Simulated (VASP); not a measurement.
# InRh (P4mm) in VASP: single point with PBEsol

Aim: the single point of InRh with PBEsol.

Everything below comes from runs of VASP 6.6.1. Logs are shortened: lines on timing, memory, paths and dates and some standing lists are left out, and cuts for length are marked.

### 1 The cell of the first run

The structure is tetragonal, space group P4mm (No. 99). Conventional cell: a = 3.196 Å, b = 3.196 Å, c = 3.196 Å, α = 90.00°, β = 90.00°, γ = 90.00°. In (site symmetry 4mm) has 8 Rh at 2.66 to 2.88 Å and 6 In at 3.20 Å within 3.5 Å. Rh (site symmetry 4mm) has 8 In at 2.66 to 2.88 Å and 6 Rh at 3.20 Å within 3.5 Å.

### 2 Single point, PBEsol

File INCAR:

```
PREC = Accurate
ENCUT = 520
EDIFF = 1E-7
ISMEAR = 0
SIGMA = 0.15
LREAL = False
LASPH = True
NELM = 100
ALGO = Fast
ISIF = 2
LWAVE = False
LCHARG = False
GGA = PS
NBANDS = 21
```

File KPOINTS:

```
regular mesh
0
Gamma
  16 16 16
```

File POSCAR:

```
InRh
1.0
    3.1960000000      0.0000000000      0.0000000000
    0.0000000000      3.1960000000      0.0000000000
    0.0000000000      0.0000000000      3.1960000000
In Rh
1 1
Direct
    0.5000000000      0.5000000000      0.5000000000
   -0.0586670839      0.0000000000      0.0000000000
```

Potentials or basis: VASP PAW PBE potentials, release 64 (In_d, Rh_pv).

The run is started by

```bash
$ cat potpaw_PBE.64/In_d/POTCAR potpaw_PBE.64/Rh_pv/POTCAR > POTCAR
$ mpirun -np 1 vasp_std > vasp.out
```

OUTCAR:

```text
PREC = Accurate
   ENCUT = 520
   EDIFF = 1E-7
   ISMEAR = 0
   LREAL = False
   LASPH = True
   NELM = 100
   ISIF = 2
   GGA = PS

 ion  position               nearest neighbor table
   1  0.500  0.500  0.500-   2 2.66   2 2.66   2 2.66   2 2.66   2 2.88   2 2.88   2 2.88   2 2.88

   2  0.941  0.000  0.000-   1 2.66   1 2.66   1 2.66   1 2.66   1 2.88   1 2.88   1 2.88   1 2.88

  LATTYP: Found a simple cubic cell.
 ALAT       =     3.1960000000

  Lattice vectors:

 A1 = (   3.1960000000,   0.0000000000,   0.0000000000)
 A2 = (   0.0000000000,   3.1960000000,   0.0000000000)
 A3 = (   0.0000000000,   0.0000000000,   3.1960000000)

Analysis of symmetry for initial positions (statically):
=====================================================================
 Subroutine PRICEL returns:
 Original cell was already a primitive cell.

 Routine SETGRP: Setting up the symmetry group for a
 simple cubic supercell.

 Subroutine GETGRP returns: Found  8 space group operations
 (whereof  8 operations were pure point group operations)
 out of a pool of 48 trial point group operations.

The static configuration has the point symmetry C_4v.

Analysis of symmetry for dynamics (positions and initial velocities):
=====================================================================
 Subroutine PRICEL returns:
 Original cell was already a primitive cell.

 Routine SETGRP: Setting up the symmetry group for a
 simple cubic supercell.

 Subroutine GETGRP returns: Found  8 space group operations
 (whereof  8 operations were pure point group operations)
 out of a pool of 48 trial point group operations.

The dynamic configuration has the point symmetry C_4v.

 Subroutine INISYM returns: Found  8 space group operations
 (whereof  8 operations are pure point group operations),
 and found     1 'primitive' translations

----------------------------------------------------------------------------------------

                                     Primitive cell

  volume of cell :      32.6453

  direct lattice vectors                    reciprocal lattice vectors
     3.196000000  0.000000000  0.000000000     0.312891114  0.000000000  0.000000000
     0.000000000  3.196000000  0.000000000     0.000000000  0.312891114  0.000000000
     0.000000000  0.000000000  3.196000000     0.000000000  0.000000000  0.312891114

  length of vectors
     3.196000000  3.196000000  3.196000000     0.312891114  0.312891114  0.312891114

  position of ions in fractional coordinates (direct lattice)
     0.500000000  0.500000000  0.500000000
     0.941332916  0.000000000  0.000000000

  ion indices of the primitive-cell ions
   primitive index   ion index
                 1           1
                 2           2

----------------------------------------------------------------------------------------

 KPOINTS: regular mesh

Automatic generation of k-mesh.
 Grid dimensions read from file:
 generate k-points for:   16   16   16

 Generating k-lattice:

  Cartesian coordinates                     Fractional coordinates (reciprocal lattice)
     0.019555695  0.000000000  0.000000000     0.062500000  0.000000000  0.000000000
     0.000000000  0.019555695  0.000000000     0.000000000  0.062500000  0.000000000
     0.000000000  0.000000000  0.019555695     0.000000000  0.000000000  0.062500000

  Length of vectors
     0.019555695  0.019555695  0.019555695

  Shift w.r.t. Gamma in fractional coordinates (k-lattice)
     0.000000000  0.000000000  0.000000000

 Subroutine IBZKPT returns following result:
 ===========================================

 Found    405 irreducible k-points:

 Following reciprocal coordinates:
            Coordinates               Weight
  0.000000  0.000000  0.000000      1.000000
  0.062500  0.000000  0.000000      2.000000
  0.000000  0.062500  0.000000      4.000000
  0.125000  0.000000  0.000000      2.000000
  0.000000  0.125000  0.000000      4.000000
  0.187500  0.000000  0.000000      2.000000
[... 16 lines left out ...]
  0.187500  0.062500  0.000000      8.000000
  0.000000  0.187500  0.062500      8.000000
 [... further k-points ...]
   k-points           NKPTS =    405   k-points in BZ     NKDIM =    405   number of bands    NBANDS=     21
   number of dos      NEDOS =    301   number of ions     NIONS =      2
   total plane-waves  NPLWV =  13824
   dimension x,y,z NGX =    24 NGY =   24 NGZ =   24
   dimension x,y,z NGXF=    48 NGYF=   48 NGZF=   48
   ions per type =               1   1
   NGX,Y,Z   is equivalent  to a cutoff of  12.48, 12.48, 12.48 a.u.
   NGXF,Y,Z  is equivalent  to a cutoff of  24.97, 24.97, 24.97 a.u.
 SYSTEM =  unknown system
   PREC   = accura    normal or accurate (medium, high low for compatibility)
   ISTART =      0    job   : 0-new  1-cont  2-samecut
   ICHARG =      2    charge: 1-file 2-atom 10-const
   ISPIN  =      1    spin polarized calculation?
   LNONCOLLINEAR =      F non collinear calculations
   LSORBIT =      F    spin-orbit coupling
   LASPH  =      T    aspherical Exc in radial PAW
   ENCUT  =  520.0 eV  38.22 Ry    6.18 a.u.   5.94  5.94  5.94*2*pi/ulx,y,z
   NELM   =    100;   NELMIN=  2; NELMDL= -5     # of ELM steps
   EDIFF  = 0.1E-06   stopping-criterion for ELM
   LREAL  =      F    real-space projection
   EDIFFG = 0.1E-05   stopping-criterion for IOM
   NSW    =      0    number of steps for IOM
   IBRION =     -1    ionic relax: 0-MD 1-quasi-New 2-CG
   NFREE  =      0    steps in history (QN), initial steepest desc. (CG)
   ISIF   =      2    stress and relaxation
   ISYM   =      2    0-nonsym 1-usesym 2-fastsym
   POTIM  = 0.5000    time-step for ionic-motion
   TEBEG  =    0.0;   TEEND  =   0.0 temperature during run
   PSTRESS=    0.0 pullay stress
   NELECT =      28.0000    total number of electrons
   NUPDOWN=      -1.0000    fix difference up-down
   EMIN   =  10.00;   EMAX   =-10.00  energy-range for DOS
   EFERMI =   0.00;   METHOD = LEGACY
   ISMEAR =     0;   SIGMA  =   0.15  broadening in eV -4-tet -1-fermi 0-gaus
   EFERMI_NEDOS =   21; number of points for ismear=-14 and -15
   IALGO  =     68    algorithm
   IMIX   =      4    mixing-type and parameters
     AMIX     =   0.40;   BMIX     =  1.00
     AMIX_MAG =   1.60;   BMIX_MAG =  1.00
  volume/ion in A,a.u.               =      16.32       110.15
  Fermi-wavevector in a.u.,A,eV,Ry     =   1.555443  2.939361 32.917971  2.419403
  Thomas-Fermi vector in A             =   2.659383
   LORBIT       =      0    0 simple, 1 ext, 2 COOP (PROOUT), +10 PAW based schemes
   GGA     = PS    functional components
   LHFCALC =     F    Hartree Fock is set to
   AEXX    =    0.0000 exact exchange contribution
   IVDW    =     0    specifies the selected vdW correction
   LEPSILON=     F    determine dielectric tensor
   LRPA    =     F    only Hartree local field effects (RPA)
 non-spin polarized calculation
 RMM-DIIS sequential band-by-band and
 Gauss-broadening in eV      SIGMA  =   0.15
  energy-cutoff  :      520.00
  volume of cell :       32.65
 maximum number of plane-waves:       912
 NGX is ok and might be reduce to    24
   NGX = 11   NGY = 11   NGZ = 11

 number of electron      28.0000005 magnetization

 Free energy of the ion-electron system (eV)
  ---------------------------------------------------
  ext. energy  EPLUGINS =         0.00000000
  ---------------------------------------------------
  free energy    TOTEN  =       -11.87397279 eV

  energy without entropy =      -11.86035703  energy(sigma->0) =      -11.86716491

 E-fermi :  11.4327     XC(G=0): -12.9548

 val. band max:       11.4310485376   @ k =   0.0000   0.5000   0.1875
 cond. band min:      11.4340930045   @ k =   0.0625   0.4375   0.3750
 fundamental gap:      0.0030444669
 Fermi energy:        11.4326860430

 k-point     1 :       0.0000    0.0000    0.0000
  band No.  band energies     occupation
      1     -34.6435      2.00000
      2     -34.6435      2.00000
      3     -34.6324      2.00000
      4      -3.4834      2.00000
      5      -3.4779      2.00000
      6      -2.9804      2.00000
[... 13 lines left out ...]
     20      23.1832      0.00000
     21      27.6094      0.00000

 k-point     2 :       0.0625    0.0000    0.0000
  band No.  band energies     occupation
      1     -34.6433      2.00000
      2     -34.6433      2.00000
      3     -34.6350      2.00000
      4      -3.4803      2.00000
      5      -3.4615      2.00000
      6      -2.9788      2.00000
[... 13 lines left out ...]
     20      23.3280      0.00000
     21      27.6399      0.00000

 k-point     3 :       0.0000    0.0625    0.0000
  band No.  band energies     occupation
      1     -34.6461      2.00000
      2     -34.6433      2.00000
      3     -34.6322      2.00000
      4      -3.4770      2.00000
      5      -3.4647      2.00000
      6      -2.9852      2.00000
[... 13 lines left out ...]
     20      23.5092      0.00000
     21      27.6498      0.00000

 k-point     4 :       0.1250    0.0000    0.0000
  band No.  band energies     occupation
      1     -34.6428      2.00000
      2     -34.6428      2.00000
      3     -34.6423      2.00000
      4      -3.4716      2.00000
      5      -3.4146      2.00000
      6      -2.9850      2.00000
[... 13 lines left out ...]
     20      24.4778      0.00000
     21      27.4819      0.00000

 k-point     5 :       0.0000    0.1250    0.0000
  band No.  band energies     occupation
      1     -34.6536      2.00000
      2     -34.6428      2.00000
      3     -34.6316      2.00000
      4      -3.4688      2.00000
      5      -3.4169      2.00000
      6      -2.9984      2.00000
[... 13 lines left out ...]
     20      24.6876      0.00000
     21      27.7621      0.00000
[... 382 lines left out ...]
     20      24.6720      0.00000
     21      27.2356      0.00000

 k-point    22 :       0.0625    0.0000    0.1250
  band No.  band energies     occupation
      1     -34.6534      2.00000
      2     -34.6426      2.00000
      3     -34.6342      2.00000
      4      -3.4573      2.00000
      5      -3.4091      2.00000
      6      -2.9987      2.00000
[... 13 lines left out ...]
     20      24.6624      0.00000
     21      27.3262      0.00000

 k-point    23 :       0.1875    0.0625    0.0000
  band No.  band energies     occupation
      1     -34.6531      2.00000
      2     -34.6446      2.00000
      3     -34.6418      2.00000
      4      -3.4461      2.00000
      5      -3.3378      2.00000
      6      -3.0135      2.00000
[... 13 lines left out ...]
     20      26.0697      0.00000
     21      27.0366      0.00000

 k-point    24 :       0.0000    0.1875    0.0625
  band No.  band energies     occupation
      1     -34.6645      2.00000
      2     -34.6446      2.00000
      3     -34.6306      2.00000
      4      -3.4447      2.00000
      5      -3.3381      2.00000
      6      -3.0259      2.00000
[... 13 lines left out ...]
     20      26.2921      0.00000
     21      26.9142      0.00000

 [... further k-points ...]

------------------------ aborting loop because EDIFF is reached ----------------------------------------

  FORCE on cell =-STRESS in cart. coord.  units (eV):
  Direction    XX          YY          ZZ          XY          YZ          ZX
  --------------------------------------------------------------------------------------
  -------------------------------------------------------------------------------------
  Total       -0.0243806      0.4700913      0.4700913      0.0000000      0.0000000     -0.0000000
  in kB       -1.1965604     23.0713243     23.0713243      0.0000000      0.0000000     -0.0000000
  external PRESSURE =      14.9820294 kB  Pullay stress =       0.0000000 kB

 VOLUME and BASIS-vectors are now :
 -----------------------------------------------------------------------------
  energy-cutoff  :      520.00
  volume of cell :       32.65
      direct lattice vectors                 reciprocal lattice vectors
     3.196000000  0.000000000  0.000000000     0.312891114  0.000000000  0.000000000
     0.000000000  3.196000000  0.000000000     0.000000000  0.312891114  0.000000000
     0.000000000  0.000000000  3.196000000     0.000000000  0.000000000  0.312891114

 POSITION                                       TOTAL-FORCE (eV/Angst)
 -----------------------------------------------------------------------------------
      1.59800      1.59800      1.59800        -1.160822      0.000000     -0.000000
      3.00850      0.00000      0.00000         1.160822     -0.000000      0.000000
 -----------------------------------------------------------------------------------
    total drift:                               -0.000104      0.000000      0.000004

  FREE ENERGIE OF THE ION-ELECTRON SYSTEM (eV)
  ---------------------------------------------------
  free  energy   TOTEN  =       -11.8739727857 eV

  energy  without entropy=      -11.8603570275  energy(sigma->0) =      -11.86716491
```

It took 2.5 min on 1 thread of Intel Xeon Platinum 8488C (Sapphire Rapids), shared host; peak memory 0.36 GiB.

Results:

| Quantity | Value |
| --- | --- |
| Free energy | -11.8740 eV |
| Pressure | 1.5 GPa |
| Largest force | 1.161 eV/Å |
| Band gap on the k mesh | zero (band 14 reaches 12.81 eV, above the bottom of band 15 at 10.89 eV) |

Forces in eV/Å, atoms in the order of the input:
```
In  -1.161  0.000  0.000
Rh   1.161  0.000  0.000
```

Levels at points of the mesh, in eV from the Fermi level:
```tsv
k point	band 11	band 12	band 13	band 14	band 15	band 16	band 17	band 18
(0.00, 0.00, 0.00)	-3.41	-1.26	-1.26	-1.24	4.59	4.59	4.80	10.80
(0.50, 0.00, 0.00)	-3.42	-2.63	-2.63	-1.36	0.08	10.15	10.49	10.49
(0.00, 0.50, 0.00)	-3.39	-2.65	-2.56	-1.31	0.01	9.41	10.82	10.83
(0.50, 0.50, 0.00)	-2.38	-2.15	-1.84	-1.77	-0.54	2.90	3.58	10.07
(0.00, 0.50, 0.50)	-2.47	-2.47	-1.70	-1.70	-0.54	2.91	3.62	10.21
(0.50, 0.50, 0.50)	-4.78	-0.48	-0.47	0.28	4.00	4.00	4.28	5.76
```

Caveat: the cell differs from its parent crystal (all Rh atoms moved +0.188 Å, as atom 2 towards its neighbour atom 2 (Rh) at 3.196 Å); the PAW data sets were made with another functional, which shifts forces and pressure a little; spin-orbit coupling is left out, which moves the levels of the heavy elements.
